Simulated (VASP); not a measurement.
# ScIr (Pm-3m) in VASP: single point with PBEsol

Aim: the single point of ScIr with PBEsol.

Program: VASP 6.6.1. These are calculated values, not measurements. Logs are shortened: lines on timing, memory, paths and dates and some standing lists are left out, and cuts for length are marked.

## 1. Starting point

The structure is cubic, space group Pm-3m (No. 221). Conventional cell: a = 3.206 Å, b = 3.206 Å, c = 3.206 Å, α = 90.00°, β = 90.00°, γ = 90.00°. Sc (site symmetry m-3m) has 8 Ir at 2.78 Å as nearest neighbours. Ir (site symmetry m-3m) has 8 Sc at 2.78 Å as nearest neighbours.

## 2. Single point, PBEsol

Input file INCAR:

```
SYSTEM = ScIr
PREC = Accurate
ENCUT = 520
EDIFF = 1E-6
ISMEAR = 1
SIGMA = 0.1
LREAL = .FALSE.
LASPH = .TRUE.
NELM = 80
ALGO = Normal
ISIF = 2
LWAVE = .FALSE.
LCHARG = .FALSE.
GGA = PS
NBANDS = 17
```

Input file KPOINTS:

```
Automatic mesh
0
G
  6 6 6
  0 0 0
```

Input file POSCAR:

```
ScIr
1.0
    3.2060000000      0.0000000000      0.0000000000
    0.0000000000      3.2060000000      0.0000000000
    0.0000000000      0.0000000000      3.2060000000
Sc Ir
1 1
Direct
    0.5000000000      0.5000000000      0.5000000000
    0.0000000000      0.0000000000      0.0000000000
```

Potentials or basis: VASP PAW PBE potentials, release 64 (Sc_sv, Ir).

On the command line:

```sh
$ cat potpaw_PBE.64/Sc_sv/POTCAR potpaw_PBE.64/Ir/POTCAR > POTCAR
$ mpirun -np 1 vasp_std > vasp.out
```

OUTCAR:

```text
SYSTEM = ScIr
   PREC = Accurate
   ENCUT = 520
   EDIFF = 1E-6
   ISMEAR = 1
   LREAL = .FALSE.
   LASPH = .TRUE.
   NELM = 80
   ISIF = 2
   GGA = PS

 ion  position               nearest neighbor table
   1  0.500  0.500  0.500-   2 2.78   2 2.78   2 2.78   2 2.78   2 2.78   2 2.78   2 2.78   2 2.78

   2  0.000  0.000  0.000-   1 2.78   1 2.78   1 2.78   1 2.78   1 2.78   1 2.78   1 2.78   1 2.78

  LATTYP: Found a simple cubic cell.
 ALAT       =     3.2060000000

  Lattice vectors:

 A1 = (   3.2060000000,   0.0000000000,   0.0000000000)
 A2 = (   0.0000000000,   3.2060000000,   0.0000000000)
 A3 = (   0.0000000000,   0.0000000000,   3.2060000000)

Analysis of symmetry for initial positions (statically):
=====================================================================
 Subroutine PRICEL returns:
 Original cell was already a primitive cell.

 Routine SETGRP: Setting up the symmetry group for a
 simple cubic supercell.

 Subroutine GETGRP returns: Found 48 space group operations
 (whereof 48 operations were pure point group operations)
 out of a pool of 48 trial point group operations.

The static configuration has the point symmetry O_h .

Analysis of symmetry for dynamics (positions and initial velocities):
=====================================================================
 Subroutine PRICEL returns:
 Original cell was already a primitive cell.

 Routine SETGRP: Setting up the symmetry group for a
 simple cubic supercell.

 Subroutine GETGRP returns: Found 48 space group operations
 (whereof 48 operations were pure point group operations)
 out of a pool of 48 trial point group operations.

The dynamic configuration has the point symmetry O_h .

 Subroutine INISYM returns: Found 48 space group operations
 (whereof 48 operations are pure point group operations),
 and found     1 'primitive' translations

----------------------------------------------------------------------------------------

                                     Primitive cell

  volume of cell :      32.9527

  direct lattice vectors                    reciprocal lattice vectors
     3.206000000  0.000000000  0.000000000     0.311915159  0.000000000  0.000000000
     0.000000000  3.206000000  0.000000000     0.000000000  0.311915159  0.000000000
     0.000000000  0.000000000  3.206000000     0.000000000  0.000000000  0.311915159

  length of vectors
     3.206000000  3.206000000  3.206000000     0.311915159  0.311915159  0.311915159

  position of ions in fractional coordinates (direct lattice)
     0.500000000  0.500000000  0.500000000
     0.000000000  0.000000000  0.000000000

  ion indices of the primitive-cell ions
   primitive index   ion index
                 1           1
                 2           2

----------------------------------------------------------------------------------------

 KPOINTS: Automatic mesh

Automatic generation of k-mesh.
 Grid dimensions read from file:
 generate k-points for:    6    6    6

 Generating k-lattice:

  Cartesian coordinates                     Fractional coordinates (reciprocal lattice)
     0.051985860  0.000000000  0.000000000     0.166666667  0.000000000  0.000000000
     0.000000000  0.051985860  0.000000000     0.000000000  0.166666667  0.000000000
     0.000000000  0.000000000  0.051985860     0.000000000  0.000000000  0.166666667

  Length of vectors
     0.051985860  0.051985860  0.051985860

  Shift w.r.t. Gamma in fractional coordinates (k-lattice)
     0.000000000  0.000000000  0.000000000

 Subroutine IBZKPT returns following result:
 ===========================================

 Found     20 irreducible k-points:

 Following reciprocal coordinates:
            Coordinates               Weight
  0.000000  0.000000  0.000000      1.000000
  0.166667  0.000000  0.000000      6.000000
  0.333333  0.000000  0.000000      6.000000
  0.500000  0.000000  0.000000      3.000000
  0.166667  0.166667  0.000000     12.000000
  0.333333  0.166667  0.000000     24.000000
[... 12 lines left out ...]
  0.500000  0.500000  0.333333      6.000000
  0.500000  0.500000  0.500000      1.000000
   k-points           NKPTS =     20   k-points in BZ     NKDIM =     20   number of bands    NBANDS=     17
   number of dos      NEDOS =    301   number of ions     NIONS =      2
   total plane-waves  NPLWV =  13824
   dimension x,y,z NGX =    24 NGY =   24 NGZ =   24
   dimension x,y,z NGXF=    48 NGYF=   48 NGZF=   48
   ions per type =               1   1
   NGX,Y,Z   is equivalent  to a cutoff of  12.45, 12.45, 12.45 a.u.
   NGXF,Y,Z  is equivalent  to a cutoff of  24.89, 24.89, 24.89 a.u.
 SYSTEM =  ScIr
   PREC   = accura    normal or accurate (medium, high low for compatibility)
   ISTART =      0    job   : 0-new  1-cont  2-samecut
   ICHARG =      2    charge: 1-file 2-atom 10-const
   ISPIN  =      1    spin polarized calculation?
   LNONCOLLINEAR =      F non collinear calculations
   LSORBIT =      F    spin-orbit coupling
   LASPH  =      T    aspherical Exc in radial PAW
   ENCUT  =  520.0 eV  38.22 Ry    6.18 a.u.   5.96  5.96  5.96*2*pi/ulx,y,z
   NELM   =     80;   NELMIN=  2; NELMDL= -5     # of ELM steps
   EDIFF  = 0.1E-05   stopping-criterion for ELM
   LREAL  =      F    real-space projection
   EDIFFG = 0.1E-04   stopping-criterion for IOM
   NSW    =      0    number of steps for IOM
   IBRION =     -1    ionic relax: 0-MD 1-quasi-New 2-CG
   NFREE  =      0    steps in history (QN), initial steepest desc. (CG)
   ISIF   =      2    stress and relaxation
   ISYM   =      2    0-nonsym 1-usesym 2-fastsym
   POTIM  = 0.5000    time-step for ionic-motion
   TEBEG  =    0.0;   TEEND  =   0.0 temperature during run
   PSTRESS=    0.0 pullay stress
   NELECT =      20.0000    total number of electrons
   NUPDOWN=      -1.0000    fix difference up-down
   EMIN   =  10.00;   EMAX   =-10.00  energy-range for DOS
   EFERMI =   0.00;   METHOD = LEGACY
   ISMEAR =     1;   SIGMA  =   0.10  broadening in eV -4-tet -1-fermi 0-gaus
   EFERMI_NEDOS =   21; number of points for ismear=-14 and -15
   IALGO  =     38    algorithm
   IMIX   =      4    mixing-type and parameters
     AMIX     =   0.40;   BMIX     =  1.00
     AMIX_MAG =   1.60;   BMIX_MAG =  1.00
  volume/ion in A,a.u.               =      16.48       111.19
  Fermi-wavevector in a.u.,A,eV,Ry     =   1.386079  2.619309 26.139716  1.921215
  Thomas-Fermi vector in A             =   2.510429
   LORBIT       =      0    0 simple, 1 ext, 2 COOP (PROOUT), +10 PAW based schemes
   GGA     = PS    functional components
   LHFCALC =     F    Hartree Fock is set to
   AEXX    =    0.0000 exact exchange contribution
   IVDW    =     0    specifies the selected vdW correction
   LEPSILON=     F    determine dielectric tensor
   LRPA    =     F    only Hartree local field effects (RPA)
 non-spin polarized calculation
 Methfessel and Paxton  Order N= 1 SIGMA  =   0.10
  energy-cutoff  :      520.00
  volume of cell :       32.95
 maximum number of plane-waves:       912
 NGX is ok and might be reduce to    24
   NGX = 11   NGY = 11   NGZ = 11

 number of electron      20.0000008 magnetization

 Free energy of the ion-electron system (eV)
  ---------------------------------------------------
  ext. energy  EPLUGINS =         0.00000000
  ---------------------------------------------------
  free energy    TOTEN  =       -18.31063585 eV

  energy without entropy =      -18.31280044  energy(sigma->0) =      -18.31135738

 E-fermi :   7.1540     XC(G=0): -12.4887

 val. band max:        7.0402872756   @ k =   0.5000   0.3333   0.0000
 cond. band min:       7.2092708832   @ k =   0.5000   0.3333   0.3333
 fundamental gap:      0.1689836075
 Fermi energy:         7.1539951862

 k-point     1 :       0.0000    0.0000    0.0000
  band No.  band energies     occupation
      1     -41.7175      2.00000
      2     -20.3456      2.00000
      3     -20.3456      2.00000
      4     -20.3456      2.00000
      5      -0.8349      2.00000
      6       2.1833      2.00000
[... 9 lines left out ...]
     16      15.3784      0.00000
     17      15.3784      0.00000

 k-point     2 :       0.1667    0.0000    0.0000
  band No.  band energies     occupation
      1     -41.7096      2.00000
      2     -20.4261      2.00000
      3     -20.3426      2.00000
      4     -20.3426      2.00000
      5      -0.2948      2.00000
      6       2.3992      2.00000
[... 9 lines left out ...]
     16      13.7062      0.00000
     17      17.0463      0.00000

 k-point     3 :       0.3333    0.0000    0.0000
  band No.  band energies     occupation
      1     -41.6937      2.00000
      2     -20.5836      2.00000
      3     -20.3365      2.00000
      4     -20.3365      2.00000
      5       1.0318      2.00000
      6       2.9256      2.00000
[... 9 lines left out ...]
     16      12.0642      0.00000
     17      20.1374      0.00000

 k-point     4 :       0.5000    0.0000    0.0000
  band No.  band energies     occupation
      1     -41.6857      2.00000
      2     -20.6607      2.00000
      3     -20.3335      2.00000
      4     -20.3335      2.00000
      5       1.9026      2.00000
      6       3.2692      2.00000
[... 9 lines left out ...]
     16      12.0636      0.00000
     17      22.0604      0.00000
[... 263 lines left out ...]
      1     -41.6482      2.00000
      2     -20.5913      2.00000
      3     -20.5221      2.00000
      4     -20.5128      2.00000
      5       3.1276      2.00000
      6       3.6298      2.00000
[... 9 lines left out ...]
     16      14.2188      0.00000
     17      14.6011      0.00000

 k-point    19 :       0.5000    0.5000    0.3333
  band No.  band energies     occupation
      1     -41.6415      2.00000
      2     -20.5857      2.00000
      3     -20.5857      2.00000
      4     -20.5141      2.00000
      5       3.1627      2.00000
      6       3.5851      2.00000
[... 9 lines left out ...]
     16      14.9968      0.00000
     17      14.9968      0.00000

 k-point    20 :       0.5000    0.5000    0.5000
  band No.  band energies     occupation
      1     -41.6346      2.00000
      2     -20.5841      2.00000
      3     -20.5841      2.00000
      4     -20.5841      2.00000
      5       3.4875      2.00000
      6       3.4875      2.00000
[... 9 lines left out ...]
     16      17.1250      0.00000
     17      17.1251      0.00000

------------------------ aborting loop because EDIFF is reached ----------------------------------------

  FORCE on cell =-STRESS in cart. coord.  units (eV):
  Direction    XX          YY          ZZ          XY          YZ          ZX
  --------------------------------------------------------------------------------------
  -------------------------------------------------------------------------------------
  Total       -0.4537011     -0.4537011     -0.4537011      0.0000000     -0.0000000      0.0000000
  in kB      -22.0592073    -22.0592073    -22.0592073      0.0000000     -0.0000000      0.0000000
  external PRESSURE =     -22.0592073 kB  Pullay stress =       0.0000000 kB

 VOLUME and BASIS-vectors are now :
 -----------------------------------------------------------------------------
  energy-cutoff  :      520.00
  volume of cell :       32.95
      direct lattice vectors                 reciprocal lattice vectors
     3.206000000  0.000000000  0.000000000     0.311915159  0.000000000  0.000000000
     0.000000000  3.206000000  0.000000000     0.000000000  0.311915159  0.000000000
     0.000000000  0.000000000  3.206000000     0.000000000  0.000000000  0.311915159

 POSITION                                       TOTAL-FORCE (eV/Angst)
 -----------------------------------------------------------------------------------
      1.60300      1.60300      1.60300         0.000000      0.000000      0.000000
      0.00000      0.00000      0.00000         0.000000      0.000000      0.000000
 -----------------------------------------------------------------------------------
    total drift:                                0.000000      0.000000     -0.000000

  FREE ENERGIE OF THE ION-ELECTRON SYSTEM (eV)
  ---------------------------------------------------
  free  energy   TOTEN  =       -18.3106358461 eV

  energy  without entropy=      -18.3128004390  energy(sigma->0) =      -18.31135738
```

It took 11 s on 1 thread of AMD EPYC 7R13 (Zen 3), shared host; peak memory 0.12 GiB.

What came out:

```
Free energy            : -18.3106 eV
Pressure               : -2.2 GPa
Band gap on the k mesh : none (metal or under the smearing width)
```

Levels at points of the mesh, in eV from the Fermi level:
```tsv
k point	band 6	band 7	band 8	band 9	band 10	band 11	band 12	band 13	band 14	band 15
(0.00, 0.00, 0.00)	-4.97	-4.97	-1.86	-1.86	-1.86	2.30	2.30	4.43	4.43	4.43
(0.50, 0.00, 0.00)	-3.88	-3.02	-2.30	-2.30	-1.28	0.22	0.37	1.73	1.73	3.39
(0.50, 0.50, 0.00)	-4.93	-3.22	-3.22	-0.33	0.29	0.83	0.83	2.86	4.42	4.66
(0.50, 0.50, 0.50)	-3.67	-3.67	-1.06	-1.06	-1.06	-0.25	-0.25	4.42	4.52	4.52
```

Caveat: the PAW data sets were made with another functional, which shifts forces and pressure a little.
